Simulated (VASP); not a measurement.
## ZrO2: from the relaxed cell to its vibrations

What lattice, stiffness and vibrations does ZrO2 have at one level of theory? The starting structure is a measured crystal structure from the Crystallography Open Database. All runs use LDA.

Method: Kohn-Sham DFT with plane waves and PAW; LDA, in VASP 6.6.1.

### Step 1. Starting point

The structure is cubic, space group Fm-3m (No. 225). Conventional cell: a = 5.143 Å, b = 5.143 Å, c = 5.143 Å, α = 90.00°, β = 90.00°, γ = 90.00°. Zr has 8 O at 2.23 Å nearest. Nearest to O lie 4 Zr at 2.23 Å. Farther neighbours and most contacts between anions are not listed.

As a file:

```cif
data_structure
_symmetry_space_group_name_H-M 'Fm-3m'
_symmetry_Int_Tables_number 225
_cell_length_a 5.1433
_cell_length_b 5.1433
_cell_length_c 5.1433
_cell_angle_alpha 90.000
_cell_angle_beta 90.000
_cell_angle_gamma 90.000
_cell_volume 136.06
loop_
_atom_site_label
_atom_site_type_symbol
_atom_site_symmetry_multiplicity
_atom_site_Wyckoff_symbol
_atom_site_fract_x
_atom_site_fract_y
_atom_site_fract_z
_atom_site_occupancy
Zr1 Zr 4 a 0.00000 0.00000 0.00000 1
O1 O 8 c 0.25000 0.25000 0.75000 1
```

### Step 2. Relaxation

This run starts from the cell of an earlier relaxation, which isn't shown; the restart sets up the plane waves anew.

The input, INCAR:

```
SYSTEM = ZrO2
PREC = Accurate
ENCUT = 560
EDIFF = 1E-07
NELM = 100
ISMEAR = 0
SIGMA = 0.03
LREAL = .FALSE.
ALGO = Normal
GGA = CA
NBANDS = 18
LASPH = .TRUE.
LORBIT = 11
LWAVE = .FALSE.
LCHARG = .FALSE.
KPAR = 4
IBRION = 2
NSW = 50
ISIF = 3
EDIFFG = -0.002
```

The input, POSCAR:

```
ZrO2
1.0
    0.0000000000      2.5154638712      2.5154638712
    2.5154638712      0.0000000000      2.5154638712
    2.5154638712      2.5154638712      0.0000000000
Zr O
1 2
Direct
    0.0000000000      0.0000000000      0.0000000000
    0.7500000000      0.7500000000      0.7500000000
    0.2500000000      0.2500000000      0.2500000000
```

The input, KPOINTS:

```
Automatic mesh
0
Gamma
8 8 8
0 0 0
```

PAW data sets: Zr_sv and O (LDA family, release 64).

Run with:

```console
> mpirun -np 4 vasp_std
```

The log of the run:

```text
[banner, memory and clock lines left out]
running    4 mpi-ranks, on    1 nodes
 distrk:  each k-point on    1 cores,    4 groups
 distr:  one band on    1 cores,    1 groups

 POSCAR found type information on POSCAR ZrO
 POSCAR found :  2 types and       3 ions
 LDA part: xc-table for (Slater(with rela. corr.)+CA(PZ))
 , standard interpolation
 POSCAR, INCAR and KPOINTS ok, starting setup
 FFT: planning ... GRIDC
 FFT: planning ... GRID_SOFT
 FFT: planning ... GRID
 WAVECAR not read
 entering main loop
       N       E                     dE             d eps       ncg     rms          rms(c)
DAV:   1     0.191362538039E+03    0.19136E+03   -0.15200E+04  1044   0.145E+03
DAV:   2    -0.280849088839E+02   -0.21945E+03   -0.21375E+03  1258   0.370E+02
DAV:   3    -0.371911838069E+02   -0.91063E+01   -0.90700E+01  1394   0.735E+01
DAV:   4    -0.374912623984E+02   -0.30008E+00   -0.29985E+00  1430   0.105E+01
DAV:   5    -0.374982581475E+02   -0.69957E-02   -0.69956E-02  1308   0.137E+00    0.264E+01
DAV:   6    -0.315283000121E+02    0.59700E+01   -0.24671E+01  1090   0.412E+01    0.970E+00
DAV:   7    -0.314340428140E+02    0.94257E-01   -0.13237E+00  1404   0.841E+00    0.757E+00
DAV:   8    -0.313731616390E+02    0.60881E-01   -0.23523E-01  1084   0.452E+00    0.109E+00
DAV:   9    -0.313687967537E+02    0.43649E-02   -0.29172E-02  1224   0.129E+00    0.478E-01
DAV:  10    -0.313688116626E+02   -0.14909E-04   -0.40408E-03  1108   0.646E-01    0.234E-01
DAV:  11    -0.313687520519E+02    0.59611E-04   -0.93295E-04  1064   0.300E-01    0.943E-02
DAV:  12    -0.313687162918E+02    0.35760E-04   -0.13236E-04  1118   0.103E-01    0.624E-03
DAV:  13    -0.313687163646E+02   -0.72790E-07   -0.29808E-06  1240   0.163E-02    0.456E-03
DAV:  14    -0.313687162687E+02    0.95928E-07   -0.37516E-07  1156   0.465E-03
   1 F= -.31368716E+02 E0= -.31368716E+02  d E =-.313687E+02
 curvature:   0.00 expect dE= 0.000E+00 dE for cont linesearch  0.000E+00
 trial: gam= 0.00000 g(F)=  0.124E-47 g(S)=  0.553E-06 ort = 0.000E+00 (trialstep = 0.100E+01)
 search vector abs. value=  0.553E-06
 reached required accuracy - stopping structural energy minimisation
```

Wall time 3 s (4 MPI ranks of AMD EPYC 9R45, shared host); peak memory 0.49 GiB.

Lines that name or quote the potential files are left out of all logs, and their timing lines are given in words.

OUTCAR, selected parts (step 2):

```text
ion  position               nearest neighbor table
   1  0.000  0.000  0.000-   2 2.18   2 2.18   3 2.18   3 2.18   2 2.18   2 2.18   3 2.18   3 2.18

  LATTYP: Found a face centered cubic cell.
 ALAT       =     5.0309277424

 Subroutine GETGRP returns: Found 48 space group operations
 (whereof 48 operations were pure point group operations)

The static configuration has the point symmetry O_h .

 Found     29 irreducible k-points:

   k-points           NKPTS =     29   k-points in BZ     NKDIM =     29   number of bands    NBANDS=     18

   dimension x,y,z NGX =    28 NGY =   28 NGZ =   28
   dimension x,y,z NGXF=    56 NGYF=   56 NGZF=   56

   ENCUT  =  560.0 eV  41.16 Ry    6.42 a.u.   6.86  6.86  6.86*2*pi/ulx,y,z

   NELECT =      24.0000    total number of electrons

 k-points in reciprocal lattice and weights: Automatic mesh
   0.00000000  0.00000000  0.00000000       0.002
   0.12500000  0.00000000  0.00000000       0.016
   0.25000000  0.00000000  0.00000000       0.016
   0.37500000  0.00000000  0.00000000       0.016
   0.50000000  0.00000000  0.00000000       0.008
   0.12500000  0.12500000  0.00000000       0.012
   0.25000000  0.12500000  0.00000000       0.047
   0.37500000  0.12500000  0.00000000       0.047
   0.50000000  0.12500000  0.00000000       0.047
[...]
-0.37500000  0.50000000  0.12500000       0.023
  -0.25000000  0.50000000  0.25000000       0.012

 average (electrostatic) potential at core
       1 -75.0877       2 -67.2944       3 -67.2944

 E-fermi :   7.5374

 k-point     1 :       0.0000    0.0000    0.0000
  band No.  band energies     occupation
    ...
      8       1.8539      2.00000
      9       1.8539      2.00000
     10       6.7934      2.00000
     11       6.7934      2.00000
     12       6.7934      2.00000
     13      10.6695      0.00000
     14      10.6695      0.00000
     15      13.9959      0.00000
     16      17.1686      0.00000
     17      17.1686      0.00000
    ...

 k-point     2 :       0.1250    0.0000    0.0000
  band No.  band energies     occupation
    ...
      8       2.0124      2.00000
      9       2.3116      2.00000
     10       6.4198      2.00000
     11       6.4900      2.00000
     12       6.4900      2.00000
     13      10.9903      0.00000
     14      10.9903      0.00000
     15      14.4589      0.00000
     16      16.5951      0.00000
     17      16.9170      0.00000
    ...

 k-point     3 :       0.2500    0.0000    0.0000
  band No.  band energies     occupation
    ...
      8       2.3981      2.00000
      9       3.3712      2.00000
     10       5.6764      2.00000
     11       5.9762      2.00000
     12       5.9762      2.00000
     13      11.4454      0.00000
     14      11.4454      0.00000
     15      14.3124      0.00000
     16      16.4528      0.00000
     17      16.4528      0.00000
    ...

  Total       -0.0033848     -0.0033848     -0.0033848      0.0000000      0.0000000     -0.0000000
  in kB       -0.1703556     -0.1703556     -0.1703556      0.0000000      0.0000000     -0.0000000
  external PRESSURE =      -0.1703556 kB  Pullay stress =       0.0000000 kB

  energy-cutoff  :      560.00
  volume of cell :       31.83
      direct lattice vectors                 reciprocal lattice vectors
     0.000000000  2.515463871  2.515463871    -0.198770495  0.198770495  0.198770495
     2.515463871  0.000000000  2.515463871     0.198770495 -0.198770495  0.198770495
     2.515463871  2.515463871  0.000000000     0.198770495  0.198770495 -0.198770495

 POSITION                                       TOTAL-FORCE (eV/Angst)
 -----------------------------------------------------------------------------------
      0.00000      0.00000      0.00000        -0.000000     -0.000000      0.000000
      3.77320      3.77320      3.77320         0.000000     -0.000000      0.000000
      1.25773      1.25773      1.25773        -0.000000      0.000000     -0.000000
 -----------------------------------------------------------------------------------
    total drift:                                0.000000      0.000000      0.000000

  FREE ENERGIE OF THE ION-ELECTRON SYSTEM (eV)
  ---------------------------------------------------
  free  energy   TOTEN  =       -31.3687162687 eV

  energy  without entropy=      -31.3687162687  energy(sigma->0) =      -31.36871627

 reached required accuracy - stopping structural energy minimisation

 total charge
# of ion       s       p       d       tot
------------------------------------------
    1        2.179   6.063   1.373   9.615
    2        1.552   3.538   0.000   5.090
    3        1.552   3.538   0.000   5.090
--------------------------------------------------
tot          5.283  13.140   1.373  19.796

[... 3 further parts left out ...]
```

CONTCAR:

```
ZrO2
   1.00000000000000
     0.0000000000000000    2.5154638712000001    2.5154638712000001
     2.5154638712000001    0.0000000000000000    2.5154638712000001
     2.5154638712000001    2.5154638712000001    0.0000000000000000
  Zr              O
     1     2
Direct
     0.0000000000000000    0.0000000000000000    0.0000000000000000
     0.7500000000000000    0.7500000000000000    0.7500000000000000
     0.2500000000000000    0.2500000000000000    0.2500000000000000
```

The run keeps the 48 symmetry operations of its start, so it cannot find a distortion of lower symmetry.

The relaxed cell holds 10.611 Å³ an atom, with a = 5.031 Å (-2.2 % against the database cell). Pressures at 0.985 and 1.015 times this volume, from two more relaxations that aren't shown, give a bulk modulus of 270.5 GPa.

### Step 3. Elastic constants

The input, INCAR:

```
SYSTEM = ZrO2
PREC = Accurate
ENCUT = 800
EDIFF = 1E-08
NELM = 100
ISMEAR = 0
SIGMA = 0.03
LREAL = .FALSE.
ALGO = Normal
GGA = CA
NBANDS = 18
LASPH = .TRUE.
LORBIT = 11
LWAVE = .FALSE.
LCHARG = .FALSE.
KPAR = 4
IBRION = 6
NFREE = 2
POTIM = 0.015
ISIF = 3
NSW = 1
```

POSCAR is that of step 2.

The input, KPOINTS:

```
Automatic mesh
0
Gamma
10 10 10
0 0 0
```

Run with:

```console
> mpirun -np 4 vasp_std
```

The log of the run:

```text
[... set-up lines as in an earlier step ...]
 entering main loop
       N       E                     dE             d eps       ncg     rms          rms(c)
DAV:   1     0.238925604853E+03    0.23893E+03   -0.18733E+04  1692   0.195E+03
DAV:   2    -0.249288471480E+02   -0.26385E+03   -0.25711E+03  2046   0.421E+02
DAV:   3    -0.370528669819E+02   -0.12124E+02   -0.12071E+02  2254   0.883E+01
DAV:   4    -0.375052105668E+02   -0.45234E+00   -0.45201E+00  2344   0.122E+01
[...]
DAV:  14    -0.313843513788E+02    0.10213E-06   -0.51998E-07  2132   0.551E-03    0.366E-03
DAV:  15    -0.313843513636E+02    0.15137E-07   -0.53894E-08  1948   0.220E-03    0.499E-04
DAV:  16    -0.313843513626E+02    0.10164E-08   -0.30375E-09   862   0.453E-04
   1 F= -.31384351E+02 E0= -.31384351E+02  d E =-.358225E-22
[... from here on, the cycles between the ionic steps are left out ...]
   2 F= -.31372022E+02 E0= -.31372022E+02  d E =-.119258E-24
   3 F= -.31370847E+02 E0= -.31370847E+02  d E =-.206104E-26
   4 F= -.31372022E+02 E0= -.31372022E+02  d E =-.122318E-24
   5 F= -.31370847E+02 E0= -.31370847E+02  d E =-.205907E-26
   6 F= -.31372022E+02 E0= -.31372022E+02  d E =-.122491E-24
   7 F= -.31370847E+02 E0= -.31370847E+02  d E =-.205681E-26
   8 F= -.31381964E+02 E0= -.31381964E+02  d E =-.283516E-22
   9 F= -.31381964E+02 E0= -.31381964E+02  d E =-.285154E-22
  10 F= -.31381964E+02 E0= -.31381964E+02  d E =-.284569E-22
  11 F= -.31381964E+02 E0= -.31381964E+02  d E =-.284614E-22
  12 F= -.31381964E+02 E0= -.31381964E+02  d E =-.284548E-22
  13 F= -.31381964E+02 E0= -.31381964E+02  d E =-.284940E-22
  14 F= -.31383653E+02 E0= -.31383653E+02  d E =-.310951E-22
  15 F= -.31383653E+02 E0= -.31383653E+02  d E =-.307780E-22
  16 F= -.31383060E+02 E0= -.31383060E+02  d E =-.440402E-22
  17 F= -.31383060E+02 E0= -.31383060E+02  d E =-.438431E-22
 Finite differences progress:
  Degree of freedom:   8/  8
  Displacement:        2/  2
  Total:              16/ 16
```

The job ended after 4.7 min (4 MPI ranks; peak memory 2.2 GiB).

OUTCAR, selected parts (step 3):

```text
  Total        0.0267850      0.0229836      0.0229836      0.0000000     -0.1206030      0.0000000
  in kB        1.3480859      1.1567652      1.1567652      0.0000000     -6.0699423      0.0000000
  external PRESSURE =       1.2205388 kB  Pullay stress =       0.0000000 kB

 POSITION                                       TOTAL-FORCE (eV/Angst)
 -----------------------------------------------------------------------------------
      0.00000      0.00000      0.00000        -0.046444      0.000000      0.000000
      3.75820      3.77320      3.77320         0.172082      0.000000      0.000000
      1.25773      1.25773      1.25773        -0.125638      0.000000      0.000000
 -----------------------------------------------------------------------------------
    total drift:                               -0.000129     -0.000000      0.000000

  FREE ENERGIE OF THE ION-ELECTRON SYSTEM (eV)
  ---------------------------------------------------
  free  energy   TOTEN  =       -31.3830604196 eV

  energy  without entropy=      -31.3830604196  energy(sigma->0) =      -31.38306042

[... 3 further parts left out ...]
[key lines of the parts left out:]
E-fermi :   7.5357
```

The last energy, forces and stress in OUTCAR belong to the last displaced cell, not to that of POSCAR.

The elastic tensor has C11 = 577.8, C12 = 119.2, C44 = 74.4 GPa; its Hill averages are a bulk modulus of 272.1 and a shear modulus of 119.2 GPa.

### Step 4. Modes of the relaxed cell

The input, INCAR:

```
SYSTEM = ZrO2
PREC = Accurate
ENCUT = 560
EDIFF = 1E-08
NELM = 100
ISMEAR = 0
SIGMA = 0.03
LREAL = .FALSE.
ALGO = Normal
GGA = CA
NBANDS = 18
LASPH = .TRUE.
LORBIT = 11
LWAVE = .FALSE.
LCHARG = .FALSE.
KPAR = 4
IBRION = 8
LEPSILON = .TRUE.
LPEAD = .TRUE.
ISIF = 2
```

POSCAR is that of step 3.

The input, KPOINTS:

```
Automatic mesh
0
Gamma
14 14 14
0 0 0
```

Run with:

```console
> mpirun -np 4 vasp_std
```

The log of the run:

```text
[... set-up lines as in an earlier step ...]
 entering main loop
       N       E                     dE             d eps       ncg     rms          rms(c)
DAV:   1     0.191697287055E+03    0.19170E+03   -0.15041E+04  3744   0.145E+03
DAV:   2    -0.280198702144E+02   -0.21972E+03   -0.21397E+03  4618   0.369E+02
DAV:   3    -0.371880267153E+02   -0.91682E+01   -0.91283E+01  4912   0.736E+01
DAV:   4    -0.374936536921E+02   -0.30563E+00   -0.30539E+00  5290   0.104E+01
[...]
DAV:  14    -0.313687664229E+02    0.10521E-06   -0.45233E-07  4692   0.510E-03    0.411E-03
DAV:  15    -0.313687664050E+02    0.17972E-07   -0.58590E-08  4206   0.235E-03    0.491E-04
DAV:  16    -0.313687664046E+02    0.41155E-09   -0.34949E-09  1916   0.476E-04
   1 F= -.31368766E+02 E0= -.31368766E+02  d E =-.768313E-22
 Linear response reoptimize wavefunctions to high precision
DAV:   1    -0.313687664046E+02   -0.89585E-10   -0.25110E-09  3356   0.351E-04
DAV:   2    -0.313687664047E+02   -0.23647E-10   -0.89524E-11  1888   0.686E-05
 Linear response to external field (no local field effect), progress :
[...]
RMM:  23    -0.669513959660E+00   -0.32609E-08   -0.10963E-08 17829   0.416E-05    0.458E-06
 first order change of Fermi-energy   0.16864E-02
 force on displaced ion       1 direction 1 :  -6.172   0.000   0.000
 Born effective charge ion    1 direction 1 :   5.742   0.000   0.000
 Linear response progress:
  Degree of freedom:   2/  2
       N       E                     dE             d eps       ncg     rms          rms(c)
RMM:   1    -0.371467892257E+00   -0.37147E+00    0.16445E-01 34937   0.355E+00
RMM:   2    -0.357882972768E+00    0.13585E-01   -0.11073E-02 28683   0.687E-01    0.214E-01
RMM:   3    -0.359319196054E+00   -0.14362E-02   -0.23673E-03 31090   0.258E-01    0.114E-01
RMM:   4    -0.361161092649E+00   -0.18419E-02   -0.90036E-04 30478   0.177E-01    0.232E-02
[...]
RMM:  15    -0.361302330921E+00   -0.16798E-07   -0.65882E-08 39339   0.454E-05    0.378E-06
RMM:  16    -0.361302350668E+00   -0.19747E-07   -0.10865E-07 38380   0.262E-05    0.445E-07
RMM:  17    -0.361302352976E+00   -0.23082E-08   -0.20188E-08 38150   0.146E-05    0.550E-07
 first order change of Fermi-energy   0.21112E-03
 force on displaced ion       2 direction 1 : -11.457   0.000   0.000
 Born effective charge ion    2 direction 1 :  -2.871   0.000   0.000
 Born effective charges drift removed
 Linear response finished
```

It took 4.2 min on 4 MPI ranks; peak memory 3.2 GiB.

From OUTCAR (step 4):

```text
  Total       -0.0009559     -0.0009559     -0.0009559     -0.0000000      0.0000000      0.0000000
  in kB       -0.0481102     -0.0481102     -0.0481102     -0.0000000      0.0000000      0.0000000
  external PRESSURE =      -0.0481102 kB  Pullay stress =       0.0000000 kB

 POSITION                                       TOTAL-FORCE (eV/Angst)
 -----------------------------------------------------------------------------------
      0.00000      0.00000      0.00000        -0.000000      0.000000     -0.000000
      3.77320      3.77320      3.77320        -0.000000     -0.000000      0.000000
      1.25773      1.25773      1.25773         0.000000      0.000000     -0.000000
 -----------------------------------------------------------------------------------
    total drift:                                0.000000      0.000000      0.000000

 MACROSCOPIC STATIC DIELECTRIC TENSOR (including local field effects in DFT)
 ------------------------------------------------------
           5.817743     0.000000     0.000000
          -0.000000     5.817743    -0.000000
          -0.000000    -0.000000     5.817743
 ------------------------------------------------------

 MACROSCOPIC STATIC DIELECTRIC TENSOR IONIC CONTRIBUTION
 ------------------------------------------------------
          30.395186    -0.000000     0.000000
          -0.000000    30.395186    -0.000000
           0.000000    -0.000000    30.395186
 ------------------------------------------------------

[... 1 part as in an earlier step ...]

[... 1 further part left out ...]
```

The zone-centre modes at 10.611 Å³ an atom are T2g 580.6, T1u 265.9 cm⁻¹.

(Continued in part 2 of 2.)

[Lines on the potential files, build, host, timing and source positions are cut from VASP's logs without a mark.]

[Logs are printed without paths, hosts, clocks, repeated set-up lines and the standing remarks that a program may print on its own settings, such as how far it seeks lower states.]

[Hosts, paths, dates, database ids (printed as entryN), source tags and the programs' standing remarks are cut or masked in the printed files.]
